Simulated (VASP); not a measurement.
# Sr8Ti7FeO24 (a cell with a defect) in VASP: relaxation of the atoms with PBE

Aim: the relaxation of the atoms of Sr8Ti7FeO24 (a cell with a defect) with PBE.

Program: VASP 6.6.1. These are calculated values, not measurements. Logs are shortened: lines on timing, memory, paths and dates and some standing lists are left out, and cuts for length are marked.

## 1. The structure

The cell holds a defect, 40 atoms: a = 7.880 Å, b = 7.880 Å, c = 7.880 Å, α = 90.00°, β = 90.00°, γ = 90.00°.

## 2. Relaxation of the atoms, PBE, collinear spin, ferromagnetic start

Contents of INCAR:

```
SYSTEM = Sr8Ti7FeO24
PREC = Normal ; ENCUT = 450
EDIFF = 1E-6 ; ISMEAR = 0
SIGMA = 0.01 ; LREAL = Auto
LASPH = .True. ; NELM = 150
ALGO = Normal ; ISIF = 2
LWAVE = .False. ; LCHARG = .False.
ISPIN = 2 ; MAGMOM = 0 0 0 0 0 0 0 0 4 0 0 0 0 0 0 0 0 0 0 0 0 0 0 0 0 0 0 0 0 0 0 0 0 0 0 0 0 0 0 0
LORBIT = 11 ; LMAXMIX = 4
GGA = PE ; IBRION = 2
NSW = 70 ; EDIFFG = -0.025
AMIX = 0.2 ; BMIX = 1E-4
AMIX_MAG = 0.8 ; BMIX_MAG = 1E-4
ICORELEVEL = 1 ; LUSENCCL = .False.
```

Contents of KPOINTS:

```
regular mesh
0
Monkhorst
  2 2 2
  0 0 0
```

Contents of POSCAR:

```
Sr8Ti7FeO24
1.0
    7.8804100000      0.0000000000      0.0000000000
    0.0000000000     -7.8804100000      0.0000000000
    0.0000000000      0.0000000000     -7.8804100000
Sr Fe Ti O
8 1 7 24
Direct
    0.2500000000      0.2500000000      0.2500000000
    0.2500000000      0.2500000000      0.7500000000
    0.2500000000      0.7500000000      0.2500000000
    0.2500000000      0.7500000000      0.7500000000
    0.7500000000      0.2500000000      0.2500000000
    0.7500000000      0.2500000000      0.7500000000
    0.7500000000      0.7500000000      0.2500000000
    0.7500000000      0.7500000000      0.7500000000
    0.0000000000      0.5000000000      0.5000000000
    0.0000000000      0.5000000000      0.0000000000
    0.0000000000      0.0000000000      0.5000000000
    0.0000000000      0.0000000000      0.0000000000
    0.5000000000      0.5000000000      0.5000000000
    0.5000000000      0.5000000000      0.0000000000
    0.5000000000      0.0000000000      0.5000000000
    0.5000000000      0.0000000000      0.0000000000
    0.2500000000      0.5000000000      0.5000000000
    0.2500000000      0.5000000000      0.0000000000
    0.2500000000      0.0000000000      0.5000000000
    0.2500000000      0.0000000000      0.0000000000
    0.7500000000      0.5000000000      0.5000000000
    0.7500000000      0.5000000000      0.0000000000
    0.7500000000      0.0000000000      0.5000000000
    0.7500000000      0.0000000000      0.0000000000
    0.0000000000      0.2500000000      0.5000000000
    0.0000000000      0.2500000000      0.0000000000
    0.0000000000      0.7500000000      0.5000000000
    0.0000000000      0.7500000000      0.0000000000
    0.5000000000      0.2500000000      0.5000000000
    0.5000000000      0.2500000000      0.0000000000
    0.5000000000      0.7500000000      0.5000000000
    0.5000000000      0.7500000000      0.0000000000
    0.0000000000      0.5000000000      0.2500000000
    0.0000000000      0.5000000000      0.7500000000
    0.0000000000      0.0000000000      0.2500000000
    0.0000000000      0.0000000000      0.7500000000
    0.5000000000      0.5000000000      0.2500000000
    0.5000000000      0.5000000000      0.7500000000
    0.5000000000      0.0000000000      0.2500000000
    0.5000000000      0.0000000000      0.7500000000
```

Potentials or basis: VASP PAW PBE potentials, release 64 (Sr_sv, Fe, Ti_sv, O).

Command:

```console
> cat potpaw_PBE.64/Sr_sv/POTCAR potpaw_PBE.64/Fe/POTCAR potpaw_PBE.64/Ti_sv/POTCAR potpaw_PBE.64/O/POTCAR > POTCAR
> mpirun -np 1 vasp_std > vasp.out
```

OUTCAR:

```text
SYSTEM = Sr8Ti7FeO24
   PREC = Normal
   ENCUT = 450
   EDIFF = 1E-6
   ISMEAR = 0
   LREAL = Auto
   LASPH = .True.
   NELM = 150
   ISIF = 2
   ISPIN = 2
   LORBIT = 11
   GGA = PE
   IBRION = 2
   NSW = 70
   EDIFFG = -0.025
   AMIX = 0.2
   AMIX_MAG = 0.8

 ion  position               nearest neighbor table
   1  0.250  0.250  0.250-  17 2.79  18 2.79  19 2.79  20 2.79  25 2.79  26 2.79  29 2.79  30 2.79
                            33 2.79  35 2.79  37 2.79  39 2.79  13 3.41  14 3.41  15 3.41  16 3.41
   2  0.250  0.250  0.750-  17 2.79  18 2.79  19 2.79  20 2.79  25 2.79  26 2.79  29 2.79  30 2.79
                            34 2.79  36 2.79  38 2.79  40 2.79  13 3.41  14 3.41  15 3.41  16 3.41
   3  0.250  0.750  0.250-  17 2.79  18 2.79  19 2.79  20 2.79  27 2.79  28 2.79  31 2.79  32 2.79
                            33 2.79  35 2.79  37 2.79  39 2.79  13 3.41  14 3.41  15 3.41  16 3.41
   4  0.250  0.750  0.750-  17 2.79  18 2.79  19 2.79  20 2.79  27 2.79  28 2.79  31 2.79  32 2.79
                            34 2.79  36 2.79  38 2.79  40 2.79  13 3.41  14 3.41  15 3.41  16 3.41
   5  0.750  0.250  0.250-  21 2.79  22 2.79  23 2.79  24 2.79  25 2.79  26 2.79  29 2.79  30 2.79
                            33 2.79  35 2.79  37 2.79  39 2.79  13 3.41  14 3.41  15 3.41  16 3.41
   6  0.750  0.250  0.750-  21 2.79  22 2.79  23 2.79  24 2.79  25 2.79  26 2.79  29 2.79  30 2.79
                            34 2.79  36 2.79  38 2.79  40 2.79  13 3.41  14 3.41  15 3.41  16 3.41
   7  0.750  0.750  0.250-  21 2.79  22 2.79  23 2.79  24 2.79  27 2.79  28 2.79  31 2.79  32 2.79
                            33 2.79  35 2.79  37 2.79  39 2.79  13 3.41  14 3.41  15 3.41  16 3.41
   8  0.750  0.750  0.750-  21 2.79  22 2.79  23 2.79  24 2.79  27 2.79  28 2.79  31 2.79  32 2.79
                            34 2.79  36 2.79  38 2.79  40 2.79  13 3.41  14 3.41  15 3.41  16 3.41
   9  0.000  0.500  0.500-  17 1.97  21 1.97  25 1.97  27 1.97  33 1.97  34 1.97   7 3.41   8 3.41
[... 37 lines left out ...]
  39  0.500  0.000  0.250-  15 1.97  16 1.97   5 2.79   7 2.79   1 2.79   3 2.79
  40  0.500  0.000  0.750-  15 1.97  16 1.97   6 2.79   8 2.79   2 2.79   4 2.79

  LATTYP: Found a simple cubic cell.
 ALAT       =     7.8804100000

  Lattice vectors:

 A1 = (   7.8804100000,   0.0000000000,   0.0000000000)
 A2 = (   0.0000000000,  -7.8804100000,   0.0000000000)
 A3 = (   0.0000000000,   0.0000000000,  -7.8804100000)

Analysis of symmetry for initial positions (statically):
=====================================================================
 Subroutine PRICEL returns:
 Original cell was already a primitive cell.

 Routine SETGRP: Setting up the symmetry group for a
 simple cubic supercell.

 Subroutine GETGRP returns: Found 48 space group operations
 (whereof 16 operations were pure point group operations)
 out of a pool of 48 trial point group operations.

The static configuration has the point symmetry D_4h.
 The point group associated with its full space group is O_h .

Analysis of symmetry for dynamics (positions and initial velocities):
=====================================================================
 Subroutine PRICEL returns:
 Original cell was already a primitive cell.

 Routine SETGRP: Setting up the symmetry group for a
 simple cubic supercell.

 Subroutine GETGRP returns: Found 48 space group operations
 (whereof 16 operations were pure point group operations)
 out of a pool of 48 trial point group operations.

The dynamic configuration has the point symmetry D_4h.
 The point group associated with its full space group is O_h .

Analysis of structural, dynamic, and magnetic symmetry:
=====================================================================
 Subroutine PRICEL returns:
 Original cell was already a primitive cell.

 Routine SETGRP: Setting up the symmetry group for a
 simple cubic supercell.

 Subroutine GETGRP returns: Found 48 space group operations
 (whereof 16 operations were pure point group operations)
 out of a pool of 48 trial point group operations.

The overall configuration has the point symmetry D_4h.
 The point group associated with its full space group is O_h .

 Subroutine INISYM returns: Found 48 space group operations
 (whereof 16 operations are pure point group operations),
 and found     1 'primitive' translations

----------------------------------------------------------------------------------------

                                     Primitive cell

  volume of cell :     489.3803

  direct lattice vectors                    reciprocal lattice vectors
[... 152 lines left out ...]
   EMIN   =  10.00;   EMAX   =-10.00  energy-range for DOS
   EFERMI =   0.00;   METHOD = LEGACY
   ISMEAR =     0;   SIGMA  =   0.01  broadening in eV -4-tet -1-fermi 0-gaus
   EFERMI_NEDOS =   21; number of points for ismear=-14 and -15
   IALGO  =     38    algorithm
   IMIX   =      4    mixing-type and parameters
     AMIX     =   0.20;   BMIX     =  0.00
     AMIX_MAG =   0.80;   BMIX_MAG =  0.00
  volume/ion in A,a.u.               =      12.23        82.56
  Fermi-wavevector in a.u.,A,eV,Ry     =   1.414995  2.673954 27.241750  2.002212
  Thomas-Fermi vector in A             =   2.536480
   LORBIT       =     11    0 simple, 1 ext, 2 COOP (PROOUT), +10 PAW based schemes
   GGA     = PE    functional components
   LHFCALC =     F    Hartree Fock is set to
   AEXX    =    0.0000 exact exchange contribution
   IVDW    =     0    specifies the selected vdW correction
   LEPSILON=     F    determine dielectric tensor
   LRPA    =     F    only Hartree local field effects (RPA)
 conjugate gradient relaxation of ions
 spin polarized calculation
 Gauss-broadening in eV      SIGMA  =   0.01
  energy-cutoff  :      450.00
  volume of cell :      489.38
 maximum number of plane-waves:     10618
   NGX = 27   NGY = 27   NGZ = 27

--------------------------------------- Ionic step        1  -------------------------------------------

 number of electron     315.9998612 magnetization       3.9999981

 Free energy of the ion-electron system (eV)
  ---------------------------------------------------
  ext. energy  EPLUGINS =         0.00000000
  ---------------------------------------------------
  free energy    TOTEN  =      -314.88794017 eV

  energy without entropy =     -314.88229827  energy(sigma->0) =     -314.88511922

------------------------ aborting loop because EDIFF is reached ----------------------------------------

  FORCE on cell =-STRESS in cart. coord.  units (eV):
  Direction    XX          YY          ZZ          XY          YZ          ZX
  --------------------------------------------------------------------------------------
  -------------------------------------------------------------------------------------
  Total       -5.9903990     -5.9903990     -5.9903990      0.0000000     -0.0000000     -0.0000000
  in kB      -19.6119100    -19.6119100    -19.6119100      0.0000000     -0.0000000     -0.0000000
  external PRESSURE =     -19.6119100 kB  Pullay stress =       0.0000000 kB
[... 357 lines left out ...]
--------------------------------------- Ionic step        6  -------------------------------------------

 number of electron     315.9998634 magnetization       3.9999981

 Free energy of the ion-electron system (eV)
  ---------------------------------------------------
  ext. energy  EPLUGINS =         0.00000000
  ---------------------------------------------------
  free energy    TOTEN  =      -314.90092866 eV

  energy without entropy =     -314.89528677  energy(sigma->0) =     -314.89810771

 the core state eigenenergies are
   1-  1s -15923.4113  2s  -2145.9726  2p  -1905.3650  3s   -321.9650  3p   -244.3347
       3d   -116.2308
   2-  1s -15923.4113  2s  -2145.9726  2p  -1905.3650  3s   -321.9650  3p   -244.3347
       3d   -116.2308
   3-  1s -15923.4113  2s  -2145.9726  2p  -1905.3650  3s   -321.9650  3p   -244.3347
       3d   -116.2308
   4-  1s -15923.4113  2s  -2145.9726  2p  -1905.3650  3s   -321.9650  3p   -244.3347
       3d   -116.2308
   5-  1s -15923.4113  2s  -2145.9726  2p  -1905.3650  3s   -321.9650  3p   -244.3347
       3d   -116.2308
   6-  1s -15923.4113  2s  -2145.9726  2p  -1905.3650  3s   -321.9650  3p   -244.3347
       3d   -116.2308
   7-  1s -15923.4113  2s  -2145.9726  2p  -1905.3650  3s   -321.9650  3p   -244.3347
       3d   -116.2308
   8-  1s -15923.4113  2s  -2145.9726  2p  -1905.3650  3s   -321.9650  3p   -244.3347
       3d   -116.2308
   9-  1s  -6990.1738  2s   -811.2774  2p   -690.0299  3s    -84.4757  3p    -50.4548
[... 30 lines left out ...]
  39-  1s   -500.2558
  40-  1s   -500.2558

 E-fermi :   4.5024     XC(G=0): -11.1135

 val. band max:        4.5023575523   @ k =   0.2500   0.2500   0.2500
 cond. band min:       4.5023648743   @ k =   0.2500   0.2500   0.2500
 fundamental gap:      0.0000073219
 Fermi energy:         4.5023612133

 spin component 1

 k-point     1 :       0.2500    0.2500    0.2500
  band No.  band energies     occupation
      1     -52.8179      1.00000
      2     -52.8179      1.00000
      3     -52.8179      1.00000
      4     -52.7638      1.00000
      5     -52.7638      1.00000
      6     -52.7638      1.00000
[... 162 lines left out ...]
    169       7.1859      0.00000
    170       7.1994      0.00000
 Fermi energy:         4.5023612133

 spin component 2

 k-point     1 :       0.2500    0.2500    0.2500
  band No.  band energies     occupation
      1     -52.7973      1.00000
      2     -52.7973      1.00000
      3     -52.7973      1.00000
      4     -52.7607      1.00000
      5     -52.7606      1.00000
      6     -52.7606      1.00000
[... 162 lines left out ...]
    169       7.2136      0.00000
    170       7.2246      0.00000
 [bands above 170 left out]

------------------------ aborting loop because EDIFF is reached ----------------------------------------

  FORCE on cell =-STRESS in cart. coord.  units (eV):
  Direction    XX          YY          ZZ          XY          YZ          ZX
  --------------------------------------------------------------------------------------
  -------------------------------------------------------------------------------------
  Total       -6.0980669     -6.0980669     -6.0980669      0.0000000      0.0000000      0.0000000
  in kB      -19.9644028    -19.9644028    -19.9644028      0.0000000      0.0000000      0.0000000
  external PRESSURE =     -19.9644028 kB  Pullay stress =       0.0000000 kB
[... 55 lines left out ...]
  FREE ENERGIE OF THE ION-ELECTRON SYSTEM (eV)
  ---------------------------------------------------
  free  energy   TOTEN  =      -314.9009286623 eV

  energy  without entropy=     -314.8952867672  energy(sigma->0) =     -314.89810771

 reached required accuracy - stopping structural energy minimisation

 total charge

# of ion       s       p       d       tot
------------------------------------------
    1        1.997   5.788   0.190   7.975
    2        1.997   5.788   0.190   7.975
    3        1.997   5.788   0.190   7.975
    4        1.997   5.788   0.190   7.975
    5        1.997   5.788   0.190   7.975
    6        1.997   5.788   0.190   7.975
[... 32 lines left out ...]
   39        1.574   3.479   0.000   5.053
   40        1.574   3.479   0.000   5.053
--------------------------------------------------
tot         69.702 174.305  19.571 263.578

 magnetization (x)

# of ion       s       p       d       tot
------------------------------------------
    1        0.000   0.000   0.000   0.001
    2        0.000   0.000   0.000   0.001
    3        0.000   0.000   0.000   0.001
    4        0.000   0.000   0.000   0.001
    5        0.000   0.000   0.000   0.001
    6        0.000   0.000   0.000   0.001
[... 32 lines left out ...]
   39       -0.000   0.000   0.000   0.000
   40       -0.000   0.000   0.000   0.000
--------------------------------------------------
tot          0.048   0.511   3.245   3.805
```

Run time: 12 min. Hardware: 1 × NVIDIA H100 80GB with 1 thread of AMD EPYC 7R13 (Zen 3), shared host; peak memory 1.4 GiB.

Results:

| Item | Value |
| --- | --- |
| Free energy | -314.9009 eV |
| Energy gained by relaxing | 0.3 meV/atom |
| Ionic steps | 6 |
| Largest force after relaxing | 0.019 eV/Å |
| Net moment | 4.00 μB per cell |
| Site moments | Sr +0.00; Fe +3.20; Ti +0.02, +0.00, -0.00; O +0.08, +0.01, +0.00 μB |
| Valence electrons inside the program's atomic spheres | Sr 7.97; Fe 6.94; Ti 10.25, 10.24; O 5.02, 5.05 |

Forces in eV/Å, atoms in the order of the input:
```
Sr   0.003  0.003  0.003
Sr   0.003  0.003 -0.003
Sr   0.003 -0.003  0.003
Sr   0.003 -0.003 -0.003
Sr  -0.003  0.003  0.003
Sr  -0.003  0.003 -0.003
Sr  -0.003 -0.003  0.003
Sr  -0.003 -0.003 -0.003
Fe   0.000  0.000  0.000
Ti   0.000  0.000  0.000
Ti   0.000  0.000  0.000
Ti   0.000  0.000  0.000
Ti   0.000  0.000  0.000
Ti   0.000  0.000  0.000
Ti   0.000  0.000  0.000
Ti   0.000  0.000  0.000
O   -0.014  0.000  0.000
O   -0.019  0.000  0.000
O   -0.019  0.000  0.000
O    0.015  0.000  0.000
O    0.014  0.000  0.000
O    0.019  0.000  0.000
O    0.019  0.000  0.000
O   -0.015  0.000  0.000
O    0.000 -0.014  0.000
O    0.000 -0.019  0.000
O    0.000  0.014  0.000
O    0.000  0.019  0.000
O    0.000 -0.019  0.000
O    0.000  0.015  0.000
O    0.000  0.019  0.000
O    0.000 -0.015  0.000
O    0.000  0.000 -0.014
O    0.000  0.000  0.014
O    0.000  0.000 -0.019
O    0.000  0.000  0.019
O    0.000  0.000 -0.019
O    0.000  0.000  0.019
O    0.000  0.000  0.015
O    0.000  0.000 -0.015
```

Step by step:
| step | energy change (eV) | largest force (eV/Å) | pressure (GPa) |
| --- | --- | --- | --- |
| 1 | 0.0000 | 0.1787 | -1.96 |
| 2 | -0.0084 | 0.0866 | -2.01 |
| 3 | -0.0085 | 0.0825 | -2.01 |
| 4 | -0.0124 | 0.0420 | -2.01 |
| 5 | -0.0127 | 0.0337 | -2.01 |
| 6 | -0.0130 | 0.0190 | -2.00 |

Final structure:
```
Sr Fe Ti O
1.0
     7.88041    0.00000    0.00000
     0.00000   -7.88041    0.00000
     0.00000    0.00000   -7.88041
Sr Fe Ti O
8 1 7 24
Cartesian
  1.9602 -1.9800 -1.9800
  1.9602 -1.9800 -5.9004
  1.9602 -5.9004 -1.9800
  1.9602 -5.9004 -5.9004
  5.9202 -1.9800 -1.9800
  5.9202 -1.9800 -5.9004
  5.9202 -5.9004 -1.9800
  5.9202 -5.9004 -5.9004
  0.0000 -3.9402 -3.9402
  0.0000 -3.9402 0.0000
  0.0000 -7.8804 -3.9402
  0.0000 -7.8804 0.0000
  3.9402 -3.9402 -3.9402
  3.9402 -3.9402 0.0000
  3.9402 -7.8804 -3.9402
  3.9402 -7.8804 0.0000
  1.9619 -3.9402 -3.9402
  1.9687 -3.9402 0.0000
  1.9687 -7.8804 -3.9402
  1.9676 -7.8804 0.0000
  5.9186 -3.9402 -3.9402
  5.9117 -3.9402 0.0000
  5.9117 -7.8804 -3.9402
  5.9128 -7.8804 0.0000
  0.0000 -1.9784 -3.9402
  0.0000 -1.9715 0.0000
  0.0000 -5.9021 -3.9402
  0.0000 -5.9089 0.0000
  3.9402 -1.9715 -3.9402
  3.9402 -1.9726 0.0000
  3.9402 -5.9089 -3.9402
  3.9402 -5.9078 0.0000
  0.0000 -3.9402 -1.9784
  0.0000 -3.9402 -5.9021
  0.0000 -7.8804 -1.9715
  0.0000 -7.8804 -5.9089
  3.9402 -3.9402 -1.9715
  3.9402 -3.9402 -5.9089
  3.9402 -7.8804 -1.9726
  3.9402 -7.8804 -5.9078
```

Core levels (eV, on the scale of the bands):
```tsv
atom	levels
1 Sr	1s -15923.4, 2s -2146.0, 2p -1905.4, 3s -322.0, 3p -244.3, 3d -116.2
2 Sr	1s -15923.4, 2s -2146.0, 2p -1905.4, 3s -322.0, 3p -244.3, 3d -116.2
3 Sr	1s -15923.4, 2s -2146.0, 2p -1905.4, 3s -322.0, 3p -244.3, 3d -116.2
4 Sr	1s -15923.4, 2s -2146.0, 2p -1905.4, 3s -322.0, 3p -244.3, 3d -116.2
5 Sr	1s -15923.4, 2s -2146.0, 2p -1905.4, 3s -322.0, 3p -244.3, 3d -116.2
6 Sr	1s -15923.4, 2s -2146.0, 2p -1905.4, 3s -322.0, 3p -244.3, 3d -116.2
```

Caveat: the cutoff is under 1.25 times the usual one of these potentials, so pressure, stress and relaxed cells hold a basis-set (Pulay) error; only a ferromagnetic start was run, and an antiferromagnetic order may lie lower in energy.
